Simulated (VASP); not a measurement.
CuPd (Skaergaardite): single point with PBEsol

Crystal: CuPd (Skaergaardite).

```
CELL_PARAMETERS angstrom
2.96173 0.00000 0.00000
0.00000 2.96173 0.00000
0.00000 0.00000 2.96173
ATOMIC_POSITIONS crystal
Cu 0.00000 0.00000 0.00000
Pd 0.50000 0.50000 0.50000
```

```
Program                : VASP 6.6.1
Task                   : single point
Functional             : PBEsol
Potentials or basis    : VASP PAW PBE potentials, release 64 (Cu, Pd)
Cutoff                 : 520 eV
k mesh                 : 16 × 16 × 16
Occupations            : fermi-dirac, width 0.1 eV
Spin                   : no spin polarisation
Dipole correction      : no
Further INCAR settings : ALGO = Normal; EDIFF = 1e-06; NBANDS = 18
```

```yaml
Pressure: 0.3 GPa
```

Levels at points of the mesh, in eV from the Fermi level:
| k point | band 7 | band 8 | band 9 | band 10 | band 11 | band 12 | band 13 | band 14 | band 15 | band 16 |
| --- | --- | --- | --- | --- | --- | --- | --- | --- | --- | --- |
| (0.00, 0.00, 0.00) | -1.19 | -1.19 | -0.18 | -0.18 | -0.18 | 8.97 | 8.97 | 8.97 | 16.19 | 16.19 |
| (0.50, 0.00, 0.00) | -2.09 | -2.09 | -1.71 | -1.10 | -0.68 | 1.09 | 14.67 | 16.12 | 16.12 | 16.15 |
| (0.50, 0.50, 0.00) | -1.11 | -0.31 | -0.03 | -0.03 | 0.71 | 0.71 | 6.93 | 6.99 | 15.65 | 16.62 |
| (0.50, 0.50, 0.50) | -1.32 | -1.32 | -0.25 | -0.25 | 6.47 | 7.96 | 7.96 | 7.96 | 9.44 | 9.44 |

It took 71 s on 1 thread of Intel(R) Xeon(R) Platinum 8259CL CPU @ 2.50GHz (Skylake/Cascade Lake), with other jobs on the host, peak memory 0.21 GiB.

Caveat: the PAW data sets were made with another functional, which shifts forces and pressure a little.
